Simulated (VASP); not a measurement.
# BaCrF6 (R-3m) in VASP: single point with PBEsol

Aim: the single point of BaCrF6 with PBEsol.

All numbers are computed with VASP 6.6.1; they aren't measurements. Logs are shortened: lines on timing, memory, paths and dates and some standing lists are left out, and cuts for length are marked.

## (1) The cell of the first run

Symmetry: R-3m, No. 166, trigonal system. Conventional cell: a = 7.303 Å, b = 7.303 Å, c = 7.113 Å, α = 90.00°, β = 90.00°, γ = 120.00°. Within 3.6 Å of Ba (site symmetry -3m) lie 12 F at 2.76 to 2.86 Å and 2 Cr at 3.56 Å. Within 2.4 Å of Cr (site symmetry -3m) lie 6 F at 1.82 Å. F (site symmetry m) has 1 Cr at 1.82 Å within 2.4 Å.

## (2) Single point, PBEsol, collinear spin, ferromagnetic start

Input file INCAR:

```
PREC = Accurate
ENCUT = 700
EDIFF = 1E-6
ISMEAR = -1
SIGMA = 0.1
LREAL = False
LASPH = True
NELM = 200
ALGO = Normal
ISIF = 2
LWAVE = False
LCHARG = False
ISPIN = 2
MAGMOM = 0 3 0 0 0 0 0 0
LORBIT = 11
LMAXMIX = 4
GGA = PS
NBANDS = 47
GGA_COMPAT = False
```

Input file KPOINTS:

```
regular mesh
0
Gamma
  5 5 5
```

Input file POSCAR:

```
BaCrF6
1.0
    4.8375221350      0.0000000000      0.0000000000
   -0.6756022888      4.7901129375      0.0000000000
   -0.6756022888     -0.7775765472      4.7265798065
Ba Cr F
1 1 6
Direct
    0.5000000000      0.5000000000      0.5000000000
    0.0000000000      0.0000000000      0.0000000000
    0.2691721111      0.9230113992      0.2691721111
    0.2691721111      0.2691721111      0.9230113992
    0.9230113992      0.2691721111      0.2691721111
    0.7308278889      0.0769886008      0.7308278889
    0.0769886008      0.7308278889      0.7308278889
    0.7308278889      0.7308278889      0.0769886008
```

Potentials or basis: VASP PAW PBE potentials, release 64 (Ba_sv, Cr_sv, F).

Started as:

```
$ cat potpaw_PBE.64/Ba_sv/POTCAR potpaw_PBE.64/Cr_sv/POTCAR potpaw_PBE.64/F/POTCAR > POTCAR
$ mpirun -np 1 vasp_std > vasp.out
```

OUTCAR:

```text
PREC = Accurate
   ENCUT = 700
   EDIFF = 1E-6
   ISMEAR = -1
   LREAL = False
   LASPH = True
   NELM = 200
   ISIF = 2
   ISPIN = 2
   LORBIT = 11
   GGA = PS

 ion  position               nearest neighbor table
   1  0.500  0.500  0.500-   4 2.76   8 2.76   6 2.76   3 2.76   7 2.76   5 2.76   7 2.86   5 2.86
                             4 2.86   8 2.86   3 2.86   6 2.86   2 3.56   2 3.56
   2  0.000  0.000  0.000-   3 1.82   6 1.82   4 1.82   8 1.82   7 1.82   5 1.82   1 3.56   1 3.56

   3  0.269  0.923  0.269-   2 1.82   1 2.76   1 2.86
   4  0.269  0.269  0.923-   2 1.82   1 2.76   1 2.86
   5  0.923  0.269  0.269-   2 1.82   1 2.76   1 2.86
   6  0.731  0.077  0.731-   2 1.82   1 2.76   1 2.86
   7  0.077  0.731  0.731-   2 1.82   1 2.76   1 2.86
   8  0.731  0.731  0.077-   2 1.82   1 2.76   1 2.86

  LATTYP: Found a trigonal (rhomboedric) cell.
 ALAT       =     4.8375221350
 COS(alpha) =    -0.1396587488

  Lattice vectors:

 A1 = (   4.8375221350,   0.0000000000,   0.0000000000)
 A2 = (  -0.6756022888,   4.7901129375,   0.0000000000)
 A3 = (  -0.6756022888,  -0.7775765472,   4.7265798065)

Analysis of symmetry for initial positions (statically):
=====================================================================
 Subroutine PRICEL returns:
 Original cell was already a primitive cell.

 Routine SETGRP: Setting up the symmetry group for a
 trigonal (rhombohedral) supercell.

 Subroutine GETGRP returns: Found 12 space group operations
 (whereof 12 operations were pure point group operations)
 out of a pool of 12 trial point group operations.

The static configuration has the point symmetry D_3d.

Analysis of symmetry for dynamics (positions and initial velocities):
=====================================================================
 Subroutine PRICEL returns:
 Original cell was already a primitive cell.

 Routine SETGRP: Setting up the symmetry group for a
 trigonal (rhombohedral) supercell.

 Subroutine GETGRP returns: Found 12 space group operations
 (whereof 12 operations were pure point group operations)
 out of a pool of 12 trial point group operations.

The dynamic configuration has the point symmetry D_3d.

Analysis of structural, dynamic, and magnetic symmetry:
=====================================================================
 Subroutine PRICEL returns:
 Original cell was already a primitive cell.

 Routine SETGRP: Setting up the symmetry group for a
 trigonal (rhombohedral) supercell.

 Subroutine GETGRP returns: Found 12 space group operations
 (whereof 12 operations were pure point group operations)
 out of a pool of 12 trial point group operations.

The overall configuration has the point symmetry D_3d.

 Subroutine INISYM returns: Found 12 space group operations
 (whereof 12 operations are pure point group operations),
 and found     1 'primitive' translations

----------------------------------------------------------------------------------------

                                     Primitive cell

  volume of cell :     109.5256

  direct lattice vectors                    reciprocal lattice vectors
     4.837522135  0.000000000  0.000000000     0.206717400  0.029155628  0.034343963
    -0.675602289  4.790112938  0.000000000     0.000000000  0.208763345  0.034343963
    -0.675602289 -0.777576547  4.726579807     0.000000000  0.000000000  0.211569473

  length of vectors
     4.837522135  4.837522135  4.837522135     0.211569473  0.211569473  0.211569473

  position of ions in fractional coordinates (direct lattice)
     0.500000000  0.500000000  0.500000000
     0.000000000  0.000000000  0.000000000
     0.269172111  0.923011399  0.269172111
     0.269172111  0.269172111  0.923011399
     0.923011399  0.269172111  0.269172111
     0.730827889  0.076988601  0.730827889
     0.076988601  0.730827889  0.730827889
     0.730827889  0.730827889  0.076988601

  ion indices of the primitive-cell ions
   primitive index   ion index
                 1           1
                 2           2
                 3           3
                 4           4
                 5           5
                 6           6
                 7           7
                 8           8

----------------------------------------------------------------------------------------

 KPOINTS: regular mesh

Automatic generation of k-mesh.
 Grid dimensions read from file:
 generate k-points for:    5    5    5

 Generating k-lattice:

  Cartesian coordinates                     Fractional coordinates (reciprocal lattice)
     0.041343480  0.005831126  0.006868793     0.200000000 -0.000000000  0.000000000
     0.000000000  0.041752669  0.006868793     0.000000000  0.200000000 -0.000000000
     0.000000000  0.000000000  0.042313895     0.000000000  0.000000000  0.200000000

  Length of vectors
     0.042313895  0.042313895  0.042313895

  Shift w.r.t. Gamma in fractional coordinates (k-lattice)
     0.000000000  0.000000000  0.000000000

 Subroutine IBZKPT returns following result:
 ===========================================

 Found     19 irreducible k-points:

 Following reciprocal coordinates:
            Coordinates               Weight
  0.000000  0.000000  0.000000      1.000000
  0.200000  0.000000  0.000000      6.000000
  0.400000  0.000000  0.000000      6.000000
  0.200000  0.200000 -0.000000      6.000000
  0.400000  0.200000  0.000000     12.000000
 -0.400000  0.200000 -0.000000     12.000000
[... 11 lines left out ...]
  0.400000  0.400000  0.400000      2.000000
 -0.400000  0.400000  0.400000      6.000000
   k-points           NKPTS =     19   k-points in BZ     NKDIM =     19   number of bands    NBANDS=     47
   number of dos      NEDOS =    301   number of ions     NIONS =      8
   total plane-waves  NPLWV =  74088
   dimension x,y,z NGX =    42 NGY =   42 NGZ =   42
   dimension x,y,z NGXF=    84 NGYF=   84 NGZF=   84
   ions per type =               1   1   6
   NGX,Y,Z   is equivalent  to a cutoff of  14.43, 14.43, 14.43 a.u.
   NGXF,Y,Z  is equivalent  to a cutoff of  28.87, 28.87, 28.87 a.u.
 SYSTEM =  unknown system
   PREC   = accura    normal or accurate (medium, high low for compatibility)
   ISTART =      0    job   : 0-new  1-cont  2-samecut
   ICHARG =      2    charge: 1-file 2-atom 10-const
   ISPIN  =      2    spin polarized calculation?
   LNONCOLLINEAR =      F non collinear calculations
   LSORBIT =      F    spin-orbit coupling
   LASPH  =      T    aspherical Exc in radial PAW
   ENCUT  =  700.0 eV  51.45 Ry    7.17 a.u.  10.44 10.44 10.44*2*pi/ulx,y,z
   NELM   =    200;   NELMIN=  2; NELMDL= -5     # of ELM steps
   EDIFF  = 0.1E-05   stopping-criterion for ELM
   LREAL  =      F    real-space projection
   EDIFFG = 0.1E-04   stopping-criterion for IOM
   NSW    =      0    number of steps for IOM
   IBRION =     -1    ionic relax: 0-MD 1-quasi-New 2-CG
   NFREE  =      0    steps in history (QN), initial steepest desc. (CG)
   ISIF   =      2    stress and relaxation
   ISYM   =      2    0-nonsym 1-usesym 2-fastsym
   POTIM  = 0.5000    time-step for ionic-motion
   TEBEG  =    0.0;   TEEND  =   0.0 temperature during run
   PSTRESS=    0.0 pullay stress
   NELECT =      66.0000    total number of electrons
   NUPDOWN=      -1.0000    fix difference up-down
   EMIN   =  10.00;   EMAX   =-10.00  energy-range for DOS
   EFERMI =   0.00;   METHOD = LEGACY
   ISMEAR =    -1;   SIGMA  =   0.10  broadening in eV -4-tet -1-fermi 0-gaus
   EFERMI_NEDOS =   21; number of points for ismear=-14 and -15
   IALGO  =     38    algorithm
   IMIX   =      4    mixing-type and parameters
     AMIX     =   0.40;   BMIX     =  1.00
     AMIX_MAG =   1.60;   BMIX_MAG =  1.00
  volume/ion in A,a.u.               =      13.69        92.39
  Fermi-wavevector in a.u.,A,eV,Ry     =   1.382773  2.613062 26.015173  1.912061
  Thomas-Fermi vector in A             =   2.507433
   LORBIT       =     11    0 simple, 1 ext, 2 COOP (PROOUT), +10 PAW based schemes
   GGA     = PS    functional components
   LHFCALC =     F    Hartree Fock is set to
   AEXX    =    0.0000 exact exchange contribution
   IVDW    =     0    specifies the selected vdW correction
   LEPSILON=     F    determine dielectric tensor
   LRPA    =     F    only Hartree local field effects (RPA)
 spin polarized calculation
  energy-cutoff  :      700.00
  volume of cell :      109.53
 maximum number of plane-waves:      4630
 NGX is ok and might be reduce to    42
   NGX = 21   NGY = 21   NGZ = 21

 number of electron      66.0000040 magnetization       1.9999997

 Free energy of the ion-electron system (eV)
  ---------------------------------------------------
  ext. energy  EPLUGINS =         0.00000000
  ---------------------------------------------------
  free energy    TOTEN  =       -48.96999431 eV

  energy without entropy =      -48.79571686  energy(sigma->0) =      -48.88285559

 E-fermi :   1.2062     XC(G=0):  -9.9710

 val. band max:        1.1961205029   @ k =   0.4000   0.4000   0.4000
 cond. band min:       1.2063231635   @ k =  -0.4000   0.4000   0.4000
 fundamental gap:      0.0102026606
 Fermi energy:         1.2062398331

 spin component 1

 k-point     1 :       0.0000    0.0000    0.0000
  band No.  band energies     occupation
      1     -72.2301      1.00000
      2     -43.6604      1.00000
      3     -43.6587      1.00000
      4     -43.6587      1.00000
      5     -24.2475      1.00000
      6     -21.6509      1.00000
[... 37 lines left out ...]
     44      13.2821      0.00000
     45      13.2821      0.00000

 k-point     2 :       0.2000    0.0000    0.0000
  band No.  band energies     occupation
      1     -72.2301      1.00000
      2     -43.6604      1.00000
      3     -43.6587      1.00000
      4     -43.6587      1.00000
      5     -24.2269      1.00000
      6     -21.6725      1.00000
[... 808 lines left out ...]
 k-point    19 :      -0.4000    0.4000    0.4000
  band No.  band energies     occupation
      1     -72.2301      1.00000
      2     -43.6605      1.00000
      3     -43.6588      1.00000
      4     -43.6588      1.00000
      5     -24.1222      1.00000
      6     -21.5715      1.00000
[... 37 lines left out ...]
     44      12.9657      0.00000
     45      13.2102      0.00000
 Fermi energy:         1.2062398331

 spin component 2

 k-point     1 :       0.0000    0.0000    0.0000
  band No.  band energies     occupation
      1     -70.1244      1.00000
      2     -41.6311      1.00000
      3     -41.6311      1.00000
      4     -41.5880      1.00000
      5     -24.2443      1.00000
      6     -21.6156      1.00000
[... 37 lines left out ...]
     44      13.3595      0.00000
     45      13.3595      0.00000

 k-point     2 :       0.2000    0.0000    0.0000
  band No.  band energies     occupation
      1     -70.1244      1.00000
      2     -41.6311      1.00000
      3     -41.6311      1.00000
      4     -41.5880      1.00000
      5     -24.2239      1.00000
      6     -21.6365      1.00000
[... 808 lines left out ...]
 k-point    19 :      -0.4000    0.4000    0.4000
  band No.  band energies     occupation
      1     -70.1244      1.00000
      2     -41.6312      1.00000
      3     -41.6312      1.00000
      4     -41.5881      1.00000
      5     -24.1208      1.00000
      6     -21.5339      1.00000
[... 37 lines left out ...]
     44      13.0090      0.00000
     45      13.2476      0.00000
 [bands above 45 left out]

------------------------ aborting loop because EDIFF is reached ----------------------------------------

  FORCE on cell =-STRESS in cart. coord.  units (eV):
  Direction    XX          YY          ZZ          XY          YZ          ZX
  --------------------------------------------------------------------------------------
  -------------------------------------------------------------------------------------
  Total        0.1654181      0.1072431      0.0152475     -0.2062343     -0.2796024     -0.2429343
  in kB        2.4197911      1.5687881      0.2230456     -3.0168642     -4.0901177     -3.5537246
  external PRESSURE =       1.4038749 kB  Pullay stress =       0.0000000 kB

 VOLUME and BASIS-vectors are now :
 -----------------------------------------------------------------------------
  energy-cutoff  :      700.00
  volume of cell :      109.53
      direct lattice vectors                 reciprocal lattice vectors
     4.837522135  0.000000000  0.000000000     0.206717400  0.029155628  0.034343963
    -0.675602289  4.790112938  0.000000000     0.000000000  0.208763345  0.034343963
    -0.675602289 -0.777576547  4.726579807     0.000000000  0.000000000  0.211569473

 POSITION                                       TOTAL-FORCE (eV/Angst)
 -----------------------------------------------------------------------------------
      1.74316      2.00627      2.36329        -0.000000     -0.000000     -0.000000
      0.00000      0.00000      0.00000        -0.000000     -0.000000     -0.000000
      0.49668      4.21203      1.27226        -0.008117     -0.002351     -0.009854
      0.49668      0.57165      4.36269        -0.008117     -0.009342     -0.003920
      4.10138      1.08006      1.27226        -0.001195     -0.008366     -0.009854
      2.98963     -0.19949      3.45432         0.008117      0.002351      0.009854
     -0.61506      2.93247      3.45432         0.001195      0.008366      0.009854
      2.98963      3.44088      0.36389         0.008117      0.009342      0.003920
 -----------------------------------------------------------------------------------
    total drift:                                0.000000      0.000000     -0.000000

  FREE ENERGIE OF THE ION-ELECTRON SYSTEM (eV)
  ---------------------------------------------------
  free  energy   TOTEN  =       -48.9699943108 eV

  energy  without entropy=      -48.7957168610  energy(sigma->0) =      -48.88285559

 total charge

# of ion       s       p       d       tot
------------------------------------------
    1        1.984   5.634   0.173   7.791
    2        2.157   6.062   3.308  11.528
    3        1.734   4.344   0.000   6.079
    4        1.734   4.344   0.000   6.079
    5        1.734   4.344   0.000   6.079
    6        1.734   4.344   0.000   6.079
    7        1.734   4.344   0.000   6.079
    8        1.734   4.344   0.000   6.079
--------------------------------------------------
tot         14.547  37.763   3.481  55.791

 magnetization (x)

# of ion       s       p       d       tot
------------------------------------------
    1        0.000  -0.000   0.002   0.002
    2        0.006   0.008   1.779   1.794
    3       -0.000   0.007   0.000   0.007
    4       -0.000   0.007   0.000   0.007
    5       -0.000   0.007   0.000   0.007
    6       -0.000   0.007   0.000   0.007
    7       -0.000   0.007   0.000   0.007
    8       -0.000   0.007   0.000   0.007
--------------------------------------------------
tot          0.007   0.049   1.782   1.838
```

It took 5.5 min on 1 thread of Intel Xeon Platinum 8488C (Sapphire Rapids), shared host; peak memory 0.46 GiB.

Results:

| Item | Value |
| --- | --- |
| Free energy | -48.9700 eV |
| Pressure | 0.1 GPa |
| Largest force | 0.013 eV/Å |
| Band gap on the k mesh | zero (filled and empty bands overlap) |
| Net moment | 2.00 μB per cell |
| Site moments | Ba +0.00; Cr +1.79; F +0.01 μB |
| Valence electrons inside the program's atomic spheres | Ba 7.79; Cr 11.53; F 6.08 |

Forces on the atoms (eV/Å):
```
Ba   0.000  0.000  0.000
Cr   0.000  0.000  0.000
F   -0.008 -0.002 -0.010
F   -0.008 -0.009 -0.004
F   -0.001 -0.008 -0.010
F    0.008  0.002  0.010
F    0.001  0.008  0.010
F    0.008  0.009  0.004
```

Levels at points of the mesh, in eV from the Fermi level:
Spin up:
| k point | band 30 | band 31 | band 32 | band 33 | band 34 | band 35 | band 36 | band 37 | band 38 | band 39 |
| --- | --- | --- | --- | --- | --- | --- | --- | --- | --- | --- |
| (0.00, 0.00, 0.00) | -2.67 | -2.67 | -2.16 | -0.14 | -0.14 | -0.12 | 2.63 | 2.63 | 6.07 | 7.68 |
Spin down:
| k point | band 28 | band 29 | band 30 | band 31 | band 32 | band 33 | band 34 | band 35 | band 36 | band 37 |
| --- | --- | --- | --- | --- | --- | --- | --- | --- | --- | --- |
| (0.00, 0.00, 0.00) | -3.07 | -2.95 | -2.65 | -2.65 | -2.12 | 1.82 | 1.82 | 1.95 | 3.60 | 3.60 |

Caveat: the PAW data sets were made with another functional, which shifts forces and pressure a little; spin-orbit coupling is left out, which moves the levels of the heavy elements; a cell with one magnetic atom can't hold antiferromagnetic order, which such compounds often take; semilocal functionals often make such compounds metallic where correlation or magnetic order opens a gap, which also shifts bond lengths.
